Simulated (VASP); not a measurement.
# TiSb2 (I4/mcm) in VASP: a series of runs, part 2 of 2

VASP 6.6.1. The steps go on from the part before.

**4. Single point, PBEsol**

INCAR

```
SYSTEM = TiSb2
PREC = Accurate
ENCUT = 500
EDIFF = 1E-6
ISMEAR = 1
SIGMA = 0.1
LREAL = .FALSE.
LASPH = .TRUE.
NELM = 120
ALGO = Normal
ISIF = 2
LWAVE = .FALSE.
LCHARG = .FALSE.
GGA = PS
NBANDS = 31
GGA_COMPAT = .FALSE.
```

KPOINTS

```
regular mesh
0
G
  6 6 6
  0 0 0
```

POSCAR

```
TiSb2
1.0
   -3.3300000000      3.3300000000      2.9090000000
    3.3300000000     -3.3300000000      2.9090000000
    3.3300000000      3.3300000000     -2.9090000000
Ti Sb
2 4
Direct
    0.2500000000      0.2500000000      0.0000000000
    0.7500000000      0.7500000000      0.0000000000
    0.6515600000      0.1515600000      0.8031200000
    0.1515600000      0.3484400000      0.5000000000
    0.3484400000      0.8484400000      0.1968800000
    0.8484400000      0.6515600000      0.5000000000
```

Potentials or basis: VASP PAW PBE potentials, release 64 (Ti_sv, Sb).

Started as:

```console
$ cat potpaw_PBE.64/Ti_sv/POTCAR potpaw_PBE.64/Sb/POTCAR > POTCAR
$ mpirun -np 1 vasp_std > vasp.out
```

OUTCAR:

```text
SYSTEM = TiSb2
   PREC = Accurate
   ENCUT = 500
   EDIFF = 1E-6
   ISMEAR = 1
   LREAL = .FALSE.
   LASPH = .TRUE.
   NELM = 120
   ISIF = 2
   GGA = PS

 ion  position               nearest neighbor table
   1  0.250  0.250  0.000-   2 2.91   2 2.91   4 2.92   4 2.92   6 2.92   6 2.92   3 2.92   5 2.92
                             3 2.92   5 2.92
   2  0.750  0.750  0.000-   1 2.91   1 2.91   6 2.92   6 2.92   4 2.92   4 2.92   5 2.92   3 2.92
                             5 2.92   3 2.92
   3  0.652  0.152  0.803-   5 2.85   2 2.92   1 2.92   2 2.92   1 2.92   5 3.45   5 3.45   6 3.54
                             4 3.54   4 3.54   6 3.54   6 3.58   4 3.58   4 3.58   6 3.58
   4  0.152  0.348  0.500-   6 2.85   1 2.92   2 2.92   1 2.92   2 2.92   6 3.45   6 3.45   5 3.54
                             3 3.54   3 3.54   5 3.54   3 3.58   5 3.58   3 3.58   5 3.58
   5  0.348  0.848  0.197-   3 2.85   1 2.92   2 2.92   1 2.92   2 2.92   3 3.45   3 3.45   6 3.54
                             4 3.54   6 3.54   4 3.54   6 3.58   4 3.58   6 3.58   4 3.58
   6  0.848  0.652  0.500-   4 2.85   2 2.92   1 2.92   2 2.92   1 2.92   4 3.45   4 3.45   5 3.54
                             3 3.54   3 3.54   5 3.54   3 3.58   5 3.58   5 3.58   3 3.58

  LATTYP: Found a body centered tetragonal cell.
 ALAT       =     6.6600000000
 C/A-ratio  =     0.8735735736

  Lattice vectors:

 A1 = (  -3.3300000000,   3.3300000000,   2.9090000000)
 A2 = (   3.3300000000,  -3.3300000000,   2.9090000000)
 A3 = (   3.3300000000,   3.3300000000,  -2.9090000000)

Analysis of symmetry for initial positions (statically):
=====================================================================
 Subroutine PRICEL returns:
 Original cell was already a primitive cell.

 Routine SETGRP: Setting up the symmetry group for a
 body centered tetragonal supercell.

 Subroutine GETGRP returns: Found 16 space group operations
 (whereof  8 operations were pure point group operations)
 out of a pool of 16 trial point group operations.

The static configuration has the point symmetry C_4h.
 The point group associated with its full space group is D_4h.

Analysis of symmetry for dynamics (positions and initial velocities):
=====================================================================
 Subroutine PRICEL returns:
 Original cell was already a primitive cell.

 Routine SETGRP: Setting up the symmetry group for a
 body centered tetragonal supercell.

 Subroutine GETGRP returns: Found 16 space group operations
 (whereof  8 operations were pure point group operations)
 out of a pool of 16 trial point group operations.

The dynamic configuration has the point symmetry C_4h.
 The point group associated with its full space group is D_4h.

 Subroutine INISYM returns: Found 16 space group operations
 (whereof  8 operations are pure point group operations),
 and found     1 'primitive' translations

----------------------------------------------------------------------------------------

                                     Primitive cell

  volume of cell :     129.0304

  direct lattice vectors                    reciprocal lattice vectors
    -3.330000000  3.330000000  2.909000000     0.000000000  0.150150150  0.171880371
     3.330000000 -3.330000000  2.909000000     0.150150150  0.000000000  0.171880371
     3.330000000  3.330000000 -2.909000000     0.150150150  0.150150150  0.000000000

  length of vectors
[... 45 lines left out ...]
 Following reciprocal coordinates:
            Coordinates               Weight
  0.000000  0.000000  0.000000      1.000000
  0.166667 -0.000000  0.000000      8.000000
  0.333333  0.000000  0.000000      8.000000
  0.500000 -0.000000  0.000000      4.000000
  0.166667  0.166667  0.000000      8.000000
  0.333333  0.166667  0.000000     16.000000
[... 16 lines left out ...]
 -0.333333 -0.333333  0.166667      8.000000
 -0.166667 -0.333333  0.166667      8.000000
 [... further k-points ...]
   k-points           NKPTS =     30   k-points in BZ     NKDIM =     30   number of bands    NBANDS=     31
   number of dos      NEDOS =    301   number of ions     NIONS =      6
   total plane-waves  NPLWV =  64000
   dimension x,y,z NGX =    40 NGY =   40 NGZ =   40
   dimension x,y,z NGXF=    80 NGYF=   80 NGZF=   80
   ions per type =               2   4
   NGX,Y,Z   is equivalent  to a cutoff of  12.01, 12.01, 12.01 a.u.
   NGXF,Y,Z  is equivalent  to a cutoff of  24.03, 24.03, 24.03 a.u.
 SYSTEM =  TiSb2
   PREC   = accura    normal or accurate (medium, high low for compatibility)
   ISTART =      0    job   : 0-new  1-cont  2-samecut
   ICHARG =      2    charge: 1-file 2-atom 10-const
   ISPIN  =      1    spin polarized calculation?
   LNONCOLLINEAR =      F non collinear calculations
   LSORBIT =      F    spin-orbit coupling
   LASPH  =      T    aspherical Exc in radial PAW
   ENCUT  =  500.0 eV  36.75 Ry    6.06 a.u.  10.09 10.09 10.09*2*pi/ulx,y,z
   NELM   =    120;   NELMIN=  2; NELMDL= -5     # of ELM steps
   EDIFF  = 0.1E-05   stopping-criterion for ELM
   LREAL  =      F    real-space projection
   EDIFFG = 0.1E-04   stopping-criterion for IOM
   NSW    =      0    number of steps for IOM
   IBRION =     -1    ionic relax: 0-MD 1-quasi-New 2-CG
   NFREE  =      0    steps in history (QN), initial steepest desc. (CG)
   ISIF   =      2    stress and relaxation
   ISYM   =      2    0-nonsym 1-usesym 2-fastsym
   POTIM  = 0.5000    time-step for ionic-motion
   TEBEG  =    0.0;   TEEND  =   0.0 temperature during run
   PSTRESS=    0.0 pullay stress
   NELECT =      44.0000    total number of electrons
   NUPDOWN=      -1.0000    fix difference up-down
   EMIN   =  10.00;   EMAX   =-10.00  energy-range for DOS
   EFERMI =   0.00;   METHOD = LEGACY
   ISMEAR =     1;   SIGMA  =   0.10  broadening in eV -4-tet -1-fermi 0-gaus
   EFERMI_NEDOS =   21; number of points for ismear=-14 and -15
   IALGO  =     38    algorithm
   IMIX   =      4    mixing-type and parameters
     AMIX     =   0.40;   BMIX     =  1.00
     AMIX_MAG =   1.60;   BMIX_MAG =  1.00
  volume/ion in A,a.u.               =      21.51       145.12
  Fermi-wavevector in a.u.,A,eV,Ry     =   1.143743  2.161360 17.798425  1.308147
  Thomas-Fermi vector in A             =   2.280437
   LORBIT       =      0    0 simple, 1 ext, 2 COOP (PROOUT), +10 PAW based schemes
   GGA     = PS    functional components
   LHFCALC =     F    Hartree Fock is set to
   AEXX    =    0.0000 exact exchange contribution
   IVDW    =     0    specifies the selected vdW correction
   LEPSILON=     F    determine dielectric tensor
   LRPA    =     F    only Hartree local field effects (RPA)
 non-spin polarized calculation
 Methfessel and Paxton  Order N= 1 SIGMA  =   0.10
  energy-cutoff  :      500.00
  volume of cell :      129.03
 maximum number of plane-waves:      3294
   NGX = 21   NGY = 21   NGZ = 21

 number of electron      43.9999993 magnetization

 Free energy of the ion-electron system (eV)
  ---------------------------------------------------
  ext. energy  EPLUGINS =         0.00000000
  ---------------------------------------------------
  free energy    TOTEN  =       -37.68886719 eV

  energy without entropy =      -37.68602284  energy(sigma->0) =      -37.68791907

 E-fermi :   9.5346     XC(G=0): -11.0722

 val. band max:        9.5264589691   @ k =  -0.3333  -0.3333   0.3333
 cond. band min:       9.5440705636   @ k =  -0.3333  -0.3333   0.1667
 fundamental gap:      0.0176115945
 Fermi energy:         9.5346308795

 k-point     1 :       0.0000    0.0000    0.0000
  band No.  band energies     occupation
      1     -47.2182      2.00000
      2     -47.1761      2.00000
      3     -23.7128      2.00000
      4     -23.6404      2.00000
      5     -23.6404      2.00000
      6     -23.5982      2.00000
[... 805 lines left out ...]
     30      12.6822      0.00000
     31      12.9470      0.00000

 [... further k-points ...]
[... 5 lines left out ...]
  --------------------------------------------------------------------------------------
  -------------------------------------------------------------------------------------
  Total       -1.2794826     -1.2794826     -2.5466575     -0.0000000      0.0000000      0.0000000
  in kB      -15.8873979    -15.8873979    -31.6219712     -0.0000000      0.0000000      0.0000000
  external PRESSURE =     -21.1322557 kB  Pullay stress =       0.0000000 kB

 VOLUME and BASIS-vectors are now :
 -----------------------------------------------------------------------------
  energy-cutoff  :      500.00
  volume of cell :      129.03
      direct lattice vectors                 reciprocal lattice vectors
    -3.330000000  3.330000000  2.909000000     0.000000000  0.150150150  0.171880371
     3.330000000 -3.330000000  2.909000000     0.150150150  0.000000000  0.171880371
     3.330000000  3.330000000 -2.909000000     0.150150150  0.150150150  0.000000000

 POSITION                                       TOTAL-FORCE (eV/Angst)
 -----------------------------------------------------------------------------------
      0.00000      0.00000      1.45450         0.000000      0.000000     -0.000000
      0.00000      0.00000      4.36350        -0.000000      0.000000     -0.000000
      1.00939      4.33939      0.00000         0.128989      0.128989     -0.000000
      2.32061      1.00939      0.00000        -0.128989      0.128989     -0.000000
      2.32061     -1.00939      2.90900        -0.128989     -0.128989      0.000000
      1.00939      2.32061      2.90900         0.128989     -0.128989     -0.000000
 -----------------------------------------------------------------------------------
    total drift:                               -0.000000     -0.000000      0.000000

  FREE ENERGIE OF THE ION-ELECTRON SYSTEM (eV)
  ---------------------------------------------------
  free  energy   TOTEN  =       -37.6888671853 eV

  energy  without entropy=      -37.6860228358  energy(sigma->0) =      -37.68791907
```

OSZICAR:

```text
N       E                     dE             d eps       ncg     rms          rms(c)
DAV:   1     0.424368711378E+03    0.42437E+03   -0.18664E+04  1868   0.133E+03
DAV:   2     0.931421678830E+01   -0.41505E+03   -0.40229E+03  2035   0.388E+02
DAV:   3    -0.358482717639E+02   -0.45162E+02   -0.44107E+02  3064   0.114E+02
DAV:   4    -0.402292528030E+02   -0.43810E+01   -0.43513E+01  2906   0.300E+01
DAV:   5    -0.404900415982E+02   -0.26079E+00   -0.26075E+00  2648   0.597E+00    0.145E+01
DAV:   6    -0.393867859447E+02    0.11033E+01   -0.33647E+01  2713   0.348E+01    0.924E+00
DAV:   7    -0.378451990563E+02    0.15416E+01   -0.11365E+01  2587   0.216E+01    0.521E+00
DAV:   8    -0.376929967773E+02    0.15220E+00   -0.10857E+00  2375   0.718E+00    0.967E-01
DAV:   9    -0.376894394753E+02    0.35573E-02   -0.64185E-02  2791   0.175E+00    0.676E-01
DAV:  10    -0.376889795889E+02    0.45989E-03   -0.11170E-02  2837   0.824E-01    0.145E-01
DAV:  11    -0.376889081714E+02    0.71418E-04   -0.16088E-03  2537   0.287E-01    0.706E-02
DAV:  12    -0.376888714180E+02    0.36753E-04   -0.26794E-04  2594   0.109E-01    0.137E-02
DAV:  13    -0.376888672205E+02    0.41976E-05   -0.19799E-05  2695   0.347E-02    0.257E-03
DAV:  14    -0.376888671853E+02    0.35204E-07   -0.13922E-06  1794   0.633E-03
   1 F= -.37688867E+02 E0= -.37687919E+02  d E =-.284435E-02
```

stdout:

```text
POSCAR found type information on POSCAR TiSb
 POSCAR found :  2 types and       6 ions
 scaLAPACK will be used
 -----------------------------------------------------------------------------
|                                                                             |
|                                                                             |
|     You enforced a specific xc type in the INCAR file but a different       |
|     I HOPE YOU KNOW WHAT YOU ARE DOING!                                     |
|                                                                             |
 -----------------------------------------------------------------------------

 LDA part: xc-table for (Slater+PW92), standard interpolation
 POSCAR, INCAR and KPOINTS ok, starting setup
 FFT: planning ... GRIDC
 FFT: planning ... GRID_SOFT
 FFT: planning ... GRID
 WAVECAR not read
 entering main loop
```

It took 2.9 min on 1 thread of Intel Xeon 8259CL, shared host; peak memory 0.29 GiB.

Results:

| Quantity | Value |
| --- | --- |
| Free energy | -37.6889 eV |
| Pressure | -2.1 GPa |
| Largest force | 0.182 eV/Å |
| Band gap on the k mesh | zero (band 22 reaches 10.12 eV, above the bottom of band 23 at 9.49 eV) |

Forces on the atoms (eV/Å):
```
Ti   0.000  0.000  0.000
Ti   0.000  0.000  0.000
Sb   0.129  0.129  0.000
Sb  -0.129  0.129  0.000
Sb  -0.129 -0.129  0.000
Sb   0.129 -0.129  0.000
```

Caveat: the PAW data sets were made with another functional, which shifts forces and pressure a little; spin-orbit coupling is left out, which moves the levels of the heavy elements.

**5. Overview**

```csv
level,potentials or basis,gap on the mesh (eV),pressure (GPa),largest force (eV/Å)
BLYP,"VASP PAW PBE potentials, release 64 (Ti_sv, Sb)",none,8.1,0.19
LDA,"VASP PAW LDA potentials, release 64 (Ti_sv, Sb)",none,-4.3,0.20
PBEsol,"VASP PAW PBE potentials, release 64 (Ti_sv, Sb)",none,-2.1,0.18
```

Alike in all rows: task single point; no spin polarisation; cell as given; k mesh 6 × 6 × 6; cutoff (eV) 500; smearing methfessel-paxton 0.1 eV.

Caveats: spin-orbit coupling is left out, which moves the levels of the heavy elements; the PAW data sets were made with another functional, which shifts forces and pressure a little (some runs).

Absolute energies hang on the potentials; compare differences alone.
